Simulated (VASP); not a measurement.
# Which magnetic order does Al2CoO4 take?, part 2 of 2

Aim: compare collinear orders of Al2CoO4. The start is a computed cell from the Materials Project.

VASP 6.6.1, plane waves and PAW; the level of theory is named at each step.

Still holding for the runs below: The magnetic state follows from one typed start and may not be the lowest.

So far: The starting structure; Magnetic order, start order ferro.

## (2) Magnetic order, start order ferro (continued)

Level of this step: PBE, DFT+U (Co d 3.5 eV), spin-polarised, from parallel moments; plane waves and PAW (Al, Co, O) (VASP).

Valence density in the ac plane at fractional y = 0.389, with atoms of O within 0.2 Å of it. It is the smooth field of the valence electrons, not physical close to the nuclei.

Ten even steps from '_' (0.1 e/Å³) to '@' (7.3 e/Å³), each cell a mean:
```
________..::..__________::++--..
________::**##--________--##%%--
..______..**@@**..______..==##++
..________::**++::________..--::
____________..::..______________
________________________________
________________________________
________..::..________..::..____
________::****::______::++**--__
________..**@@**..____..**@@##..
__________::****::______::****::
____....____..::..________..::..
____..::..______________________
______....______________________
________________________________
________________________....____
```
Columns run along a (5.7 Å), rows up along c (5.7 Å). Atoms in or near the plane, at fractional coordinates: O at (0.39, 0.83), O at (0.83, 0.39), O at (0.39, 0.39), O at (0.86, 0.86).

The largest moment at the end is 2.71 μB, and the moments of the cell sum to 6.00 μB.

## (3) Magnetic order, start order antiferro

This step: PBE, DFT+U (Co d 3.5 eV), spin-polarised, from moments of both signs; plane waves and PAW (Al, Co, O) (VASP 6.6.1).

INCAR

```
SYSTEM = Al2CoO4
PREC = Normal
ENCUT = 480
EDIFF = 1E-06
NELM = 150
ISMEAR = -1
SIGMA = 0.02
LREAL = .FALSE.
ALGO = Normal
GGA = PE
NBANDS = 51
ISPIN = 2
MAGMOM = 0 0 0 0 3 -3 0 0 0 0 0 0 0 0
LDAU = .TRUE.
LDAUTYPE = 2
LDAUL = -1 2 -1
LDAUU = 0 3.5 0
LDAUJ = 0 0 0
LDAUPRINT = 1
LASPH = .TRUE.
LMAXMIX = 4
LORBIT = 11
LWAVE = .FALSE.
LCHARG = .TRUE.
KPAR = 4
AMIX = 0.2
BMIX = 1E-04
AMIX_MAG = 0.8
BMIX_MAG = 1E-04
```

POSCAR

```
Al2CoO4
1.0
    0.0000000000      4.0402036295      4.0402036295
    4.0402036295      0.0000000000      4.0402036295
    4.0402036295      4.0402036295      0.0000000000
Al Co O
4 2 8
Direct
    0.6250000000      0.1250000000      0.6250000000
    0.1250000000      0.6250000000      0.6250000000
    0.6250000000      0.6250000000      0.1250000000
    0.6250000000      0.6250000000      0.6250000000
    0.0000000000      0.0000000000      0.0000000000
    0.2500000000      0.2500000000      0.2500000000
    0.3894718400      0.8315844900      0.3894718400
    0.8605281600      0.8605281600      0.8605281600
    0.3894718400      0.3894718400      0.8315844900
    0.8315844900      0.3894718400      0.3894718400
    0.4184155100      0.8605281600      0.8605281600
    0.8605281600      0.8605281600      0.4184155100
    0.3894718400      0.3894718400      0.3894718400
    0.8605281600      0.4184155100      0.8605281600
```

KPOINTS

```
Automatic mesh
0
Gamma
6 6 6
0 0 0
```

Potentials, in the order of the species: Al, Co and O (PBE family, release 64).

Run with:

```
$ mpirun -np 4 vasp_std
```

What it wrote:

```text
[... set-up lines as in an earlier step ...]
 entering main loop
       N       E                     dE             d eps       ncg     rms          rms(c)
DAV:   1     0.797857161018E+03    0.79786E+03   -0.34470E+04  3264   0.149E+03
DAV:   2    -0.577598668924E+01   -0.80363E+03   -0.73278E+03  3648   0.407E+02
DAV:   3    -0.108206188522E+03   -0.10243E+03   -0.10004E+03  3749   0.167E+02
DAV:   4    -0.112120156003E+03   -0.39140E+01   -0.38673E+01  4080   0.357E+01
DAV:   5    -0.112284224024E+03   -0.16407E+00   -0.16372E+00  4424   0.685E+00    0.307E+01
DAV:   6    -0.993497976176E+02    0.12934E+02   -0.57710E+01  5176   0.545E+01    0.256E+01
DAV:   7    -0.994613287050E+02   -0.11153E+00   -0.10025E+01  4008   0.164E+01    0.181E+01
DAV:   8    -0.995423214767E+02   -0.80993E-01   -0.21987E+00  4058   0.115E+01    0.101E+01
DAV:   9    -0.997945596886E+02   -0.25224E+00   -0.28866E-01  4954   0.507E+00    0.466E+00
DAV:  10    -0.998302642985E+02   -0.35705E-01   -0.56089E-02  3917   0.168E+00    0.293E+00
DAV:  11    -0.998525123222E+02   -0.22248E-01   -0.11030E-01  4253   0.196E+00    0.555E-01
DAV:  12    -0.998510511550E+02    0.14612E-02   -0.11256E-02  4431   0.993E-01    0.223E-01
DAV:  13    -0.998516798719E+02   -0.62872E-03   -0.44523E-03  4776   0.605E-01    0.133E-01
DAV:  14    -0.998516679308E+02    0.11941E-04   -0.51234E-04  4778   0.218E-01    0.655E-02
DAV:  15    -0.998516912938E+02   -0.23363E-04   -0.22042E-04  4810   0.968E-02    0.213E-02
DAV:  16    -0.998516900933E+02    0.12005E-05   -0.26434E-05  4061   0.343E-02    0.691E-03
DAV:  17    -0.998516915690E+02   -0.14757E-05   -0.29370E-06  3613   0.208E-02    0.390E-03
DAV:  18    -0.998516916747E+02   -0.10572E-06   -0.79366E-07  1902   0.633E-03
   1 F= -.99851692E+02 E0= -.99851692E+02  d E =-.411094E-10  mag=    -0.0000
```

Elapsed: 57 s, on 4 MPI ranks of AMD EPYC 7R43, shared host; peak memory 1.1 GiB; 3.7 min of CPU time.

OUTCAR, selected parts (step 3):

```text
 Found     16 irreducible k-points:

   NELECT =      78.0000    total number of electrons

atom =   5  type =  2  l = 2

 onsite density matrix

spin component  1

  0.9904 -0.0000  0.0000 -0.0000  0.0000
 -0.0000  0.9904 -0.0000 -0.0000 -0.0000
  0.0000 -0.0000  0.9705  0.0000 -0.0000
 -0.0000 -0.0000  0.0000  0.9904 -0.0000
  0.0000 -0.0000 -0.0000 -0.0000  0.9705

spin component  2

  0.1152 -0.0000 -0.0000  0.0000 -0.0000
 -0.0000  0.1152 -0.0000  0.0000  0.0000
 -0.0000 -0.0000  0.9653 -0.0000 -0.0000
  0.0000  0.0000 -0.0000  0.1152  0.0000
 -0.0000  0.0000 -0.0000  0.0000  0.9653

 occupancies and eigenvectors

  o =  0.1152  v =  0.0000  0.0000  0.0000  0.0000  0.0000  1.0000  0.0000  0.0000  0.0000  0.0000      0.0000  0.0000  0.0000  0.0000  0.0000  0.0000  0.0000  0.0000  0.0000  0.0000
  o =  0.1152  v =  0.0000  0.0000  0.0000  0.0000  0.0000  0.0000  0.1181  0.0000  0.9930  0.0000      0.0000  0.0000  0.0000  0.0000  0.0000  0.0000  0.0000  0.0000  0.0000  0.0000
  o =  0.1152  v =  0.0000  0.0000  0.0000  0.0000  0.0000  0.0000  0.9930  0.0000 -0.1181 -0.0000      0.0000  0.0000  0.0000  0.0000  0.0000  0.0000  0.0000  0.0000  0.0000  0.0000
  o =  0.9653  v =  0.0000  0.0000  0.0000  0.0000  0.0000  0.0000 -0.0000  0.2370 -0.0000 -0.9715      0.0000  0.0000  0.0000  0.0000  0.0000  0.0000  0.0000  0.0000  0.0000  0.0000
  o =  0.9653  v =  0.0000  0.0000  0.0000  0.0000  0.0000  0.0000  0.0000  0.9715 -0.0000  0.2370      0.0000  0.0000  0.0000  0.0000  0.0000  0.0000  0.0000  0.0000  0.0000  0.0000
  o =  0.9705  v =  0.0000 -0.0000  0.9787  0.0000  0.2055  0.0000  0.0000  0.0000  0.0000  0.0000      0.0000  0.0000  0.0000  0.0000  0.0000  0.0000  0.0000  0.0000  0.0000  0.0000
  o =  0.9705  v =  0.0000  0.0000 -0.2055 -0.0000  0.9787  0.0000  0.0000  0.0000  0.0000  0.0000      0.0000  0.0000  0.0000  0.0000  0.0000  0.0000  0.0000  0.0000  0.0000  0.0000
  o =  0.9904  v =  1.0000  0.0000  0.0000  0.0000  0.0000  0.0000  0.0000  0.0000  0.0000  0.0000      0.0000  0.0000  0.0000  0.0000  0.0000  0.0000  0.0000  0.0000  0.0000  0.0000
  o =  0.9904  v =  0.0000 -1.0000 -0.0000  0.0002  0.0000  0.0000  0.0000  0.0000  0.0000  0.0000      0.0000  0.0000  0.0000  0.0000  0.0000  0.0000  0.0000  0.0000  0.0000  0.0000
  o =  0.9904  v =  0.0000  0.0002 -0.0000  1.0000  0.0000  0.0000  0.0000  0.0000  0.0000  0.0000      0.0000  0.0000  0.0000  0.0000  0.0000  0.0000  0.0000  0.0000  0.0000  0.0000

atom =   6  type =  2  l = 2

 onsite density matrix

spin component  1

  0.1152 -0.0000  0.0000  0.0000 -0.0000
 -0.0000  0.1152 -0.0000 -0.0000  0.0000
  0.0000 -0.0000  0.9653 -0.0000  0.0000
  0.0000 -0.0000 -0.0000  0.1152 -0.0000
 -0.0000  0.0000  0.0000 -0.0000  0.9653

spin component  2

  0.9904  0.0000  0.0000 -0.0000  0.0000
  0.0000  0.9904  0.0000  0.0000  0.0000
  0.0000  0.0000  0.9705 -0.0000  0.0000
 -0.0000  0.0000 -0.0000  0.9904 -0.0000
  0.0000  0.0000  0.0000 -0.0000  0.9705

 occupancies and eigenvectors

  o =  0.1152  v =  1.0000  0.0000  0.0000  0.0000  0.0000  0.0000  0.0000  0.0000  0.0000  0.0000      0.0000  0.0000  0.0000  0.0000  0.0000  0.0000  0.0000  0.0000  0.0000  0.0000
  o =  0.1152  v =  0.0000 -0.4879 -0.0000  0.8729  0.0000  0.0000  0.0000  0.0000  0.0000  0.0000      0.0000  0.0000  0.0000  0.0000  0.0000  0.0000  0.0000  0.0000  0.0000  0.0000
  o =  0.1152  v =  0.0000 -0.8729 -0.0000 -0.4879  0.0000  0.0000  0.0000  0.0000  0.0000  0.0000      0.0000  0.0000  0.0000  0.0000  0.0000  0.0000  0.0000  0.0000  0.0000  0.0000
  o =  0.9653  v =  0.0000  0.0000 -0.9957  0.0000  0.0927  0.0000  0.0000  0.0000  0.0000  0.0000      0.0000  0.0000  0.0000  0.0000  0.0000  0.0000  0.0000  0.0000  0.0000  0.0000
  o =  0.9653  v =  0.0000  0.0000  0.0927  0.0000  0.9957  0.0000  0.0000  0.0000  0.0000  0.0000      0.0000  0.0000  0.0000  0.0000  0.0000  0.0000  0.0000  0.0000  0.0000  0.0000
  o =  0.9705  v =  0.0000  0.0000  0.0000  0.0000  0.0000  0.0000  0.0000  0.0344 -0.0000 -0.9994      0.0000  0.0000  0.0000  0.0000  0.0000  0.0000  0.0000  0.0000  0.0000  0.0000
  o =  0.9705  v =  0.0000  0.0000  0.0000  0.0000  0.0000  0.0000 -0.0000  0.9994  0.0000  0.0344      0.0000  0.0000  0.0000  0.0000  0.0000  0.0000  0.0000  0.0000  0.0000  0.0000
  o =  0.9904  v =  0.0000  0.0000  0.0000  0.0000  0.0000  1.0000  0.0000  0.0000  0.0000  0.0000      0.0000  0.0000  0.0000  0.0000  0.0000  0.0000  0.0000  0.0000  0.0000  0.0000
  o =  0.9904  v =  0.0000  0.0000  0.0000  0.0000  0.0000  0.0000 -0.2904 -0.0000  0.9569 -0.0000      0.0000  0.0000  0.0000  0.0000  0.0000  0.0000  0.0000  0.0000  0.0000  0.0000
  o =  0.9904  v =  0.0000  0.0000  0.0000  0.0000  0.0000  0.0000  0.9569  0.0000  0.2904  0.0000      0.0000  0.0000  0.0000  0.0000  0.0000  0.0000  0.0000  0.0000  0.0000  0.0000

 E-fermi :   6.5008

 spin component 1
 k-point     1 :       0.0000    0.0000    0.0000
  band No.  band energies     occupation
    ...
     35       5.6455      1.00000
     36       5.6466      1.00000
     37       5.7660      1.00000
     38       5.7660      1.00000
     39       5.7661      1.00000
     40       9.9487      0.00000
     41       9.9489      0.00000
     42       9.9492      0.00000
     43      10.1523      0.00000
     44      14.0761      0.00000
    ...

 k-point     2 :       0.1667    0.0000    0.0000
  band No.  band energies     occupation
    ...
     35       5.4170      1.00000
     36       5.6834      1.00000
     37       5.6842      1.00000
     38       5.7696      1.00000
     39       5.7698      1.00000
     40       9.8493      0.00000
     41       9.9663      0.00000
     42       9.9666      0.00000
     43      10.6101      0.00000
     44      13.7989      0.00000
    ...

 k-point     3 :       0.3333    0.0000    0.0000
  band No.  band energies     occupation
    ...
     35       4.7554      1.00000
     36       5.6528      1.00000
     37       5.6529      1.00000
     38       5.8297      1.00000
     39       5.8306      1.00000
     40       9.6904      0.00000
     41       9.9923      0.00000
     42       9.9926      0.00000
     43      11.5977      0.00000
     44      13.3678      0.00000
    ...

 k-point     4 :       0.5000    0.0000    0.0000
  band No.  band energies     occupation
    ...
     35       4.8142      1.00000
     36       5.6110      1.00000
     37       5.6110      1.00000
     38       5.8646      1.00000
     39       5.8656      1.00000
     40       9.6212      0.00000
     41      10.0016      0.00000
     42      10.0020      0.00000
     43      12.4905      0.00000
     44      12.7635      0.00000
    ...

  Total        6.0952648      6.0952648      6.0952648      0.0000000      0.0000000     -0.0000000
  in kB       74.0394868     74.0394868     74.0394868      0.0000000      0.0000000     -0.0000000
  external PRESSURE =      74.0394868 kB  Pullay stress =       0.0000000 kB

 POSITION                                       TOTAL-FORCE (eV/Angst)
 -----------------------------------------------------------------------------------
      3.03015      5.05025      3.03015        -0.000000     -0.000000     -0.000000
      5.05025      3.03015      3.03015        -0.000000     -0.000000     -0.000000
      3.03015      3.03015      5.05025        -0.000000     -0.000000     -0.000000
      5.05025      5.05025      5.05025        -0.000000     -0.000000     -0.000000
      0.00000      0.00000      0.00000        -0.000000     -0.000000     -0.000000
      2.02010      2.02010      2.02010        -0.000000     -0.000000     -0.000000
      4.93332      3.14709      4.93332         0.115068     -0.115068      0.115068
      6.95342      6.95342      6.95342         0.115068      0.115068      0.115068
      4.93332      4.93332      3.14709         0.115068      0.115068     -0.115068
      3.14709      4.93332      4.93332        -0.115068      0.115068      0.115068
      6.95342      5.16719      5.16719         0.115068     -0.115068     -0.115068
      5.16719      5.16719      6.95342        -0.115068     -0.115068      0.115068
      3.14709      3.14709      3.14709        -0.115068     -0.115068     -0.115068
      5.16719      6.95342      5.16719        -0.115068      0.115068     -0.115068
 -----------------------------------------------------------------------------------
    total drift:                                0.000000      0.000000      0.000000

  FREE ENERGIE OF THE ION-ELECTRON SYSTEM (eV)
  ---------------------------------------------------
  free  energy   TOTEN  =       -99.8516916747 eV

  energy  without entropy=      -99.8516916747  energy(sigma->0) =      -99.85169167

 total charge
# of ion       s       p       d       tot
------------------------------------------
    1        0.313   0.403   0.000   0.716
    2        0.313   0.403   0.000   0.716
    3        0.313   0.403   0.000   0.716
    4        0.313   0.403   0.000   0.716
    5        0.354   0.450   7.162   7.966
    6        0.354   0.450   7.162   7.966
    7        1.552   3.608   0.000   5.160
    8        1.552   3.608   0.000   5.160
    9        1.552   3.608   0.000   5.160
   10        1.552   3.608   0.000   5.160
   11        1.552   3.608   0.000   5.160
   12        1.552   3.608   0.000   5.160
   13        1.552   3.608   0.000   5.160
   14        1.552   3.608   0.000   5.160
--------------------------------------------------
tot         14.380  31.376  14.324  60.080

 magnetization (x)
# of ion       s       p       d       tot
------------------------------------------
    1        0.000   0.000   0.000   0.000
    2        0.000   0.000   0.000   0.000
    3        0.000   0.000   0.000   0.000
    4        0.000   0.000   0.000   0.000
    5        0.016   0.050   2.634   2.701
    6       -0.016  -0.050  -2.634  -2.701
    7       -0.003  -0.037   0.000  -0.041
    8        0.003   0.037   0.000   0.041
    9       -0.003  -0.037   0.000  -0.041
   10       -0.003  -0.037   0.000  -0.041
   11        0.003   0.037   0.000   0.041
   12        0.003   0.037   0.000   0.041
   13       -0.003  -0.037   0.000  -0.041
   14        0.003   0.037   0.000   0.041
--------------------------------------------------
tot          0.000   0.000  -0.000  -0.000

[... 9 parts as in an earlier step ...]

[... 4 further parts left out ...]
```

This step gave:

| Item | Value |
| --- | --- |
| free energy (TOTEN) | -99.8517 eV |
| Fermi energy | 6.501 eV |
| gap on the k-mesh | 3.520 eV |
| least direct gap on the k-mesh | 3.589 eV |

Spin moment in the PAW sphere by atom:

| atom | spin moment in the PAW sphere (μB) |
| --- | --- |
| Al1 | 0.00 |
| Al2 | 0.00 |
| Al3 | 0.00 |
| Al4 | 0.00 |
| Co5 | 2.70 |
| Co6 | -2.70 |
| O7 | -0.04 |
| O8 | 0.04 |
| O9 | -0.04 |
| O10 | -0.04 |
| O11 | 0.04 |
| O12 | 0.04 |
| O13 | -0.04 |
| O14 | 0.04 |

Force by atom:

| atom | x (eV/Å) | y (eV/Å) | z (eV/Å) | size |
| --- | --- | --- | --- | --- |
| Al1 | 0.000 | 0.000 | 0.000 | 0.000 |
| Al2 | 0.000 | 0.000 | 0.000 | 0.000 |
| Al3 | 0.000 | 0.000 | 0.000 | 0.000 |
| Al4 | 0.000 | 0.000 | 0.000 | 0.000 |
| Co5 | 0.000 | 0.000 | 0.000 | 0.000 |
| Co6 | 0.000 | 0.000 | 0.000 | 0.000 |
| O7 | 0.115 | -0.115 | 0.115 | 0.199 |
| O8 | 0.115 | 0.115 | 0.115 | 0.199 |
| O9 | 0.115 | 0.115 | -0.115 | 0.199 |
| O10 | -0.115 | 0.115 | 0.115 | 0.199 |
| O11 | 0.115 | -0.115 | -0.115 | 0.199 |
| O12 | -0.115 | -0.115 | 0.115 | 0.199 |
| O13 | -0.115 | -0.115 | -0.115 | 0.199 |
| O14 | -0.115 | 0.115 | -0.115 | 0.199 |

Spin density in the ac plane at fractional y = 0.389, with atoms of O within 0.2 Å of it.

Ten even steps from '_' (-9.00 × 1e-1 e/Å³) to '@' (0.79 × 1e-1 e/Å³), each cell a mean:
```
@@@@@@@@@@%%@@@@@@@@@@@@@@@@@@@@
@@@@@@@@@@%%%%%%@@@@@@@@@@@@@@@@
@@@@@@@@@@%%%%%%@@@@@@@@@@@@@@@@
@@@@@@@@@@@@%%%%@@@@@@@@@@@@@@@@
@@@@@@@@@@@@@@%%@@@@@@@@@@@@@@@@
@@@@@@@@@@@@@@@@@@@@@@@@@@@@@@@@
@@@@@@@@@@@@@@@@@@@@@@@@@@@@@@@@
@@@@@@@@@@@@@@@@@@@@@@@@@@@@@@@@
@@@@@@@@@@%%%%%%@@@@@@%%%%%%%%@@
@@@@@@@@@@%%%%%%@@@@@@@@%%%%%%@@
@@%%%%%%%%%%%%%%@@@@@@@@@@%%%%%%
@@##==--**%%@@@@@@@@@@@@@@@@@@@@
@@%%++__--%%@@@@@@@@@@@@@@@@@@@@
@@@@%%++==%%@@@@@@@@@@@@@@@@@@@@
@@@@@@%%##%%@@@@@@@@@@@@@@@@@@@@
@@@@@@@@@@@@@@@@@@@@@@@@@@@@@@@@
```
Columns run along a (5.7 Å), rows up along c (5.7 Å). Atoms in or near the plane, at fractional coordinates: O at (0.39, 0.83), O at (0.83, 0.39), O at (0.39, 0.39), O at (0.86, 0.86).

Valence density in the ac plane at fractional y = 0.389, with atoms of O within 0.2 Å of it. It is the smooth field of the valence electrons, not physical close to the nuclei.

Values in e/Å³, 16 rows by 16 columns, each cell a mean:
```
0.2 0.1 0.1 0.4 1.2 2.1 1.5 0.6 0.2 0.1 0.2 0.6 2.2 3.8 2.7 0.8
0.6 0.2 0.2 0.4 1.7 4.8 5.1 2.3 0.6 0.2 0.2 0.5 2.3 5.7 6.1 2.7
1.0 0.3 0.2 0.3 1.2 4.5 7.2 4.9 1.5 0.4 0.2 0.3 1.1 3.7 5.7 3.8
1.0 0.4 0.2 0.2 0.5 1.9 4.5 4.4 1.9 0.5 0.2 0.2 0.4 1.1 2.3 2.2
0.5 0.3 0.2 0.1 0.2 0.5 1.2 1.7 1.2 0.5 0.2 0.1 0.2 0.3 0.5 0.6
0.2 0.1 0.1 0.2 0.2 0.3 0.3 0.4 0.4 0.3 0.2 0.2 0.2 0.2 0.2 0.2
0.1 0.1 0.1 0.3 0.5 0.5 0.4 0.3 0.2 0.2 0.3 0.5 0.5 0.4 0.2 0.1
0.1 0.1 0.1 0.4 1.1 2.0 1.4 0.6 0.2 0.2 0.4 1.2 1.9 1.5 0.6 0.2
0.2 0.1 0.2 0.4 1.7 4.6 4.8 2.2 0.6 0.3 0.4 1.7 4.4 4.9 2.3 0.6
0.4 0.2 0.2 0.4 1.3 4.8 7.3 4.8 1.4 0.4 0.3 1.2 4.5 7.2 5.1 1.5
0.6 0.4 0.6 0.5 0.6 2.0 4.8 4.6 2.0 0.5 0.3 0.5 1.9 4.5 4.8 2.1
0.6 0.5 1.1 1.2 0.7 0.6 1.3 1.7 1.1 0.5 0.2 0.2 0.5 1.2 1.7 1.2
0.3 0.4 1.1 1.6 1.2 0.5 0.4 0.4 0.4 0.3 0.2 0.1 0.2 0.3 0.4 0.4
0.1 0.2 0.6 1.1 1.1 0.6 0.2 0.2 0.1 0.1 0.1 0.2 0.2 0.2 0.2 0.1
0.1 0.1 0.2 0.4 0.5 0.4 0.2 0.1 0.1 0.1 0.1 0.3 0.4 0.3 0.2 0.1
0.1 0.1 0.1 0.3 0.6 0.6 0.4 0.2 0.1 0.1 0.2 0.5 1.0 1.0 0.6 0.2
```
Columns run along a (5.7 Å), rows up along c (5.7 Å). Atoms in or near the plane, at fractional coordinates: O at (0.39, 0.83), O at (0.83, 0.39), O at (0.39, 0.39), O at (0.86, 0.86).

The largest moment at the end is 2.70 μB, and the moments of the cell sum to 0.00 μB.

## (4) Summary

This step: collinear magnetic orders, PBE, DFT+U (Co d 3.5 eV); plane waves and PAW (VASP 6.6.1).

This step runs nothing: it gathers the runs above.

Numbers from this step:

```yaml
mean_moment_in_the_lowest_run: 2.701 μB
```

Orders, by row:

| order | signs | energy above the lowest (meV/magnetic atom) | total moment (μB) | mean moment on carriers (μB) | gap on the mesh (eV) | signs at the end, of the atoms given a moment |
| --- | --- | --- | --- | --- | --- | --- |
| ferro | ++ | 10.12 | 6 | 2.705 | 3.341 | ++ |
| antiferro | +- | 0 | 0 | 2.701 | 3.52 | +- |

## (5) Results

| Quantity | Value |
| --- | --- |
| lowest order | antiferro |
| mean moment in the lowest run | 2.70 μB |

**Reading.** The lowest run started as antiferro and holds 2.70 μB on average over the atoms that were given a moment; the next state, from ferro, lies 10.1 meV a magnetic atom higher. It ends with the signs +- and a net moment of 0.00 μB a cell: opposed moments that cancel. The cell was not relaxed for each state; their pressures run from 7.4 to 7.5 GPa, which can move the order. Only these collinear orders were tried, and their comparison leaves spin-orbit coupling out.

[Lines on the potential files, build, host, timing and source positions are cut from VASP's logs without a mark.]

[Logs are printed without paths, hosts, clocks, repeated set-up lines and the standing remarks that a program may print on its own settings, such as how far it seeks lower states.]

[Hosts, paths, dates, database ids (printed as entryN), source tags and the programs' standing remarks are cut or masked in the printed files.]

[Runs that stopped without an error message from VASP are left out.]

[In band tables of VASP the shares of atoms and orbitals are scaled to a sum of 1 inside the atoms' spheres.]
